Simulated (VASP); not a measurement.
Here is a VASP 6.6.1 calculation.

Contents of INCAR:

```
  PREC = Accurate
  ENCUT = 520
  EDIFF = 1E-6
  ISMEAR = -1
  SIGMA = 0.05
  LREAL = F
  LASPH = T
  NELM = 60
  ALGO = Normal
  ISIF = 2
  LWAVE = F
  LCHARG = T
  GGA = RP
  LELF = T
  LVHAR = T
  NBANDS = 8
```

The input KPOINTS:

```
Automatic mesh
0
Gamma
  13 13 13
```

File POSCAR:

```
Si
1.0
   -1.6773480027      1.6773480027      1.3058580660
    1.6773480027     -1.6773480027      1.3058580660
    1.6773480027      1.6773480027     -1.3058580660
Si
1
Direct
    0.0000000000      0.0000000000      0.0000000000
```

Potentials or basis: VASP PAW PBE potentials, release 64 (Si).

Command:

```bash
$ cat potpaw_PBE.64/Si/POTCAR > POTCAR
$ mpirun -np 1 vasp_std > vasp.out
```

Problem. What does it give for the pressure?

Solution. -0.4 GPa.

Problem. Predict the band gap on the k mesh.

Solution. Zero (band 2 reaches 19.09 eV, above the bottom of band 3 at 6.69 eV).

Stress tensor (GPa, compression positive):
```
-0.37  0.00  0.00
 0.00 -0.37  0.00
 0.00  0.00 -0.55
```

Caveat: the PAW data sets were made with another functional, which shifts forces and pressure a little.

Timing: the RPBE single point behind this took 11 s of wall time on one MPI rank of Intel Xeon 6975P-C (Granite Rapids). The host was shared with other jobs, which can slow a run.
